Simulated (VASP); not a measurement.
# InF3 (R-3c) in VASP: a series of runs, part 2 of 2

VASP 6.6.1. Earlier steps stand in the parts before.

## 3. Single point, r2SCAN

The input, POSCAR:

```
InF3
1.0
    2.6485243389      1.5291262400      4.8669707416
   -2.6485243389      1.5291262400      4.8669707416
    0.0000000000     -3.0582524800      4.8669707416
In F
2 6
Direct
    0.0000000000      0.0000000000      0.0000000000
    0.5000000000      0.5000000000      0.5000000000
    0.8829218222      0.6170781778      0.2500000000
    0.2500000000      0.8829218222      0.6170781778
    0.6170781778      0.2500000000      0.8829218222
    0.1170781778      0.3829218222      0.7500000000
    0.7500000000      0.1170781778      0.3829218222
    0.3829218222      0.7500000000      0.1170781778
```

The input, INCAR.step1:

```
SYSTEM = InF3
  PREC = Accurate
  ENCUT = 520
  ISMEAR = 0
  SIGMA = 0.01
  LREAL = .FALSE.
  LASPH = .TRUE.
  NELM = 100
  NBANDS = 44
  GGA = PE
  ALGO = Normal
  EDIFF = 1E-4
  LWAVE = .TRUE.
  LCHARG = .FALSE.
```

The input, INCAR.step2:

```
SYSTEM = InF3
  PREC = Accurate
  ENCUT = 520
  EDIFF = 1E-6
  ISMEAR = 0
  SIGMA = 0.01
  LREAL = .FALSE.
  LASPH = .TRUE.
  NELM = 100
  ALGO = Normal
  ISIF = 2
  LWAVE = .FALSE.
  LCHARG = .FALSE.
  METAGGA = R2SCAN
  LMIXTAU = .TRUE.
  NBANDS = 44
  ISTART = 1
```

The input, KPOINTS:

```
regular mesh
0
G
  4 4 4
  0 0 0
```

Potentials or basis: VASP PAW PBE potentials, release 64 (In_d, F).

Run with:

```
cat potpaw_PBE.64/In_d/POTCAR potpaw_PBE.64/F/POTCAR > POTCAR
cp INCAR.step1 INCAR
mpirun -np 1 vasp_std > vasp.out
cp INCAR.step2 INCAR
mpirun -np 1 vasp_std > vasp.out
```

OUTCAR:

```text
SYSTEM = InF3
   PREC = Accurate
   ENCUT = 520
   EDIFF = 1E-6
   ISMEAR = 0
   LREAL = .FALSE.
   LASPH = .TRUE.
   NELM = 100
   ISIF = 2
   METAGGA = R2SCAN
   ISTART = 1

 ion  position               nearest neighbor table
   1  0.000  0.000  0.000-   3 2.08   6 2.08   4 2.08   7 2.08   5 2.08   8 2.08   2 3.91   2 3.91
                             2 3.91   2 3.91   2 3.91   2 3.91
   2  0.500  0.500  0.500-   3 2.08   6 2.08   5 2.08   8 2.08   7 2.08   4 2.08   1 3.91   1 3.91
                             1 3.91   1 3.91   1 3.91   1 3.91
   3  0.883  0.617  0.250-   1 2.08   2 2.08
   4  0.250  0.883  0.617-   1 2.08   2 2.08
   5  0.617  0.250  0.883-   2 2.08   1 2.08
   6  0.117  0.383  0.750-   1 2.08   2 2.08
   7  0.750  0.117  0.383-   1 2.08   2 2.08
   8  0.383  0.750  0.117-   2 2.08   1 2.08

  LATTYP: Found a trigonal (rhomboedric) cell.
 ALAT       =     5.7480703224
 COS(alpha) =     0.5753865108

  Lattice vectors:

 A1 = (   2.6485243389,   1.5291262400,   4.8669707416)
 A2 = (  -2.6485243389,   1.5291262400,   4.8669707416)
 A3 = (   0.0000000000,  -3.0582524800,   4.8669707416)

Analysis of symmetry for initial positions (statically):
=====================================================================
 Subroutine PRICEL returns:
 Original cell was already a primitive cell.

 Routine SETGRP: Setting up the symmetry group for a
 trigonal (rhombohedral) supercell.

 Subroutine GETGRP returns: Found 12 space group operations
 (whereof  6 operations were pure point group operations)
 out of a pool of 12 trial point group operations.

The static configuration has the point symmetry S_6 .
 The point group associated with its full space group is D_3d.

Analysis of symmetry for dynamics (positions and initial velocities):
=====================================================================
 Subroutine PRICEL returns:
 Original cell was already a primitive cell.

 Routine SETGRP: Setting up the symmetry group for a
[... 132 lines left out ...]
   METAGGA = R2SCAN    functional components
   LHFCALC =     F    Hartree Fock is set to
   AEXX    =    0.0000 exact exchange contribution
   IVDW    =     0    specifies the selected vdW correction
   LEPSILON=     F    determine dielectric tensor
   LRPA    =     F    only Hartree local field effects (RPA)
 non-spin polarized calculation
 Gauss-broadening in eV      SIGMA  =   0.01
  energy-cutoff  :      520.00
  volume of cell :      118.27
 maximum number of plane-waves:      3206
 NGX is ok and might be reduce to    48
   NGX = 21   NGY = 21   NGZ = 21

 number of electron      67.9999998 magnetization

 Free energy of the ion-electron system (eV)
  ---------------------------------------------------
  ext. energy  EPLUGINS =         0.00000000
  ---------------------------------------------------
  free energy    TOTEN  =       -85.98903061 eV

  energy without entropy =      -85.98903061  energy(sigma->0) =      -85.98903061

 E-fermi :  -1.6325     XC(G=0):  -9.7128

 val. band max:       -1.7548641543   @ k =   0.5000   0.5000   0.0000
 cond. band min:       3.3651237400   @ k =   0.0000   0.0000   0.0000
 fundamental gap:      5.1199878943
 Fermi energy:        -1.6324694738

 k-point     1 :       0.0000    0.0000    0.0000
  band No.  band energies     occupation
      1     -23.1921      2.00000
      2     -22.7880      2.00000
      3     -22.7880      2.00000
      4     -22.6753      2.00000
      5     -22.6119      2.00000
      6     -22.6119      2.00000
[... 600 lines left out ...]
     43      14.2043      0.00000
     44      14.2043      0.00000

------------------------ aborting loop because EDIFF is reached ----------------------------------------

  FORCE on cell =-STRESS in cart. coord.  units (eV):
  Direction    XX          YY          ZZ          XY          YZ          ZX
  --------------------------------------------------------------------------------------
  -------------------------------------------------------------------------------------
  Total        0.5026974      0.5026974      0.5607199      0.0000000      0.0000000      0.0000000
  in kB        6.8102004      6.8102004      7.5962505      0.0000000      0.0000000      0.0000000
  external PRESSURE =       7.0722171 kB  Pullay stress =       0.0000000 kB

 VOLUME and BASIS-vectors are now :
 -----------------------------------------------------------------------------
  energy-cutoff  :      520.00
  volume of cell :      118.27
      direct lattice vectors                 reciprocal lattice vectors
     2.648524339  1.529126240  4.866970742     0.188784370  0.108994707  0.068488871
    -2.648524339  1.529126240  4.866970742    -0.188784370  0.108994707  0.068488871
     0.000000000 -3.058252480  4.866970742     0.000000000 -0.217989414  0.068488871

 POSITION                                       TOTAL-FORCE (eV/Angst)
 -----------------------------------------------------------------------------------
      0.00000      0.00000      0.00000        -0.000000      0.000000     -0.000000
      0.00000      0.00000      7.30046        -0.000000      0.000000     -0.000000
      0.70409      1.52913      8.51720         0.055256      0.000000     -0.000000
     -1.67631     -0.15480      8.51720        -0.027628      0.047853     -0.000000
      0.97222     -1.37433      8.51720        -0.027628     -0.047853     -0.000000
     -0.70409     -1.52913      6.08371        -0.055256      0.000000      0.000000
      1.67631      0.15480      6.08371         0.027628     -0.047853     -0.000000
     -0.97222      1.37433      6.08371         0.027628      0.047853     -0.000000
 -----------------------------------------------------------------------------------
    total drift:                               -0.000000      0.000000     -0.000000

  FREE ENERGIE OF THE ION-ELECTRON SYSTEM (eV)
  ---------------------------------------------------
  free  energy   TOTEN  =       -85.9890306084 eV

  energy  without entropy=      -85.9890306084  energy(sigma->0) =      -85.98903061
```

OSZICAR.step1:

```text
N       E                     dE             d eps       ncg     rms          rms(c)
DAV:   1     0.100121520927E+04    0.10012E+04   -0.33561E+04  1148   0.195E+03
DAV:   2     0.113282739492E+03   -0.88793E+03   -0.83259E+03  1308   0.560E+02
DAV:   3    -0.322648964442E+02   -0.14555E+03   -0.14327E+03  1200   0.230E+02
DAV:   4    -0.401762399417E+02   -0.79113E+01   -0.78285E+01  1444   0.591E+01
DAV:   5    -0.404876029298E+02   -0.31136E+00   -0.31100E+00  1516   0.118E+01    0.163E+01
DAV:   6    -0.359077505838E+02    0.45799E+01   -0.14360E+01  1752   0.459E+01    0.106E+01
DAV:   7    -0.358880685918E+02    0.19682E-01   -0.96096E-01  1252   0.602E+00    0.329E+00
DAV:   8    -0.358593237633E+02    0.28745E-01   -0.69431E-02  1632   0.227E+00    0.127E+00
DAV:   9    -0.358575950389E+02    0.17287E-02   -0.29889E-02  1728   0.205E+00    0.144E-01
DAV:  10    -0.358588701189E+02   -0.12751E-02   -0.53696E-03  1344   0.534E-01    0.161E-01
DAV:  11    -0.358589387801E+02   -0.68661E-04   -0.14911E-04  1028   0.111E-01
   1 F= -.35858939E+02 E0= -.35858939E+02  d E =-.100388E-37
```

Wall time 16 min (1 thread of Intel Xeon Platinum 8375C at 2.90GHz (Ice Lake), shared host); peak memory 0.38 GiB.

What came out:

```yaml
Free_energy: -85.9890 eV
Pressure: 0.7 GPa
Largest_force: 0.055 eV/Å
Band_gap_on_the_k_mesh: 5.12 eV, indirect (least direct gap 5.17 eV)
```

Forces on the atoms (eV/Å):
```
In   0.000  0.000  0.000
In   0.000  0.000  0.000
F    0.055  0.000  0.000
F   -0.028  0.048  0.000
F   -0.028 -0.048  0.000
F   -0.055  0.000  0.000
F    0.028 -0.048  0.000
F    0.028  0.048  0.000
```

Caveat: the PAW data sets were made with another functional, which shifts forces and pressure a little; spin-orbit coupling is left out, which moves the levels of the heavy elements.
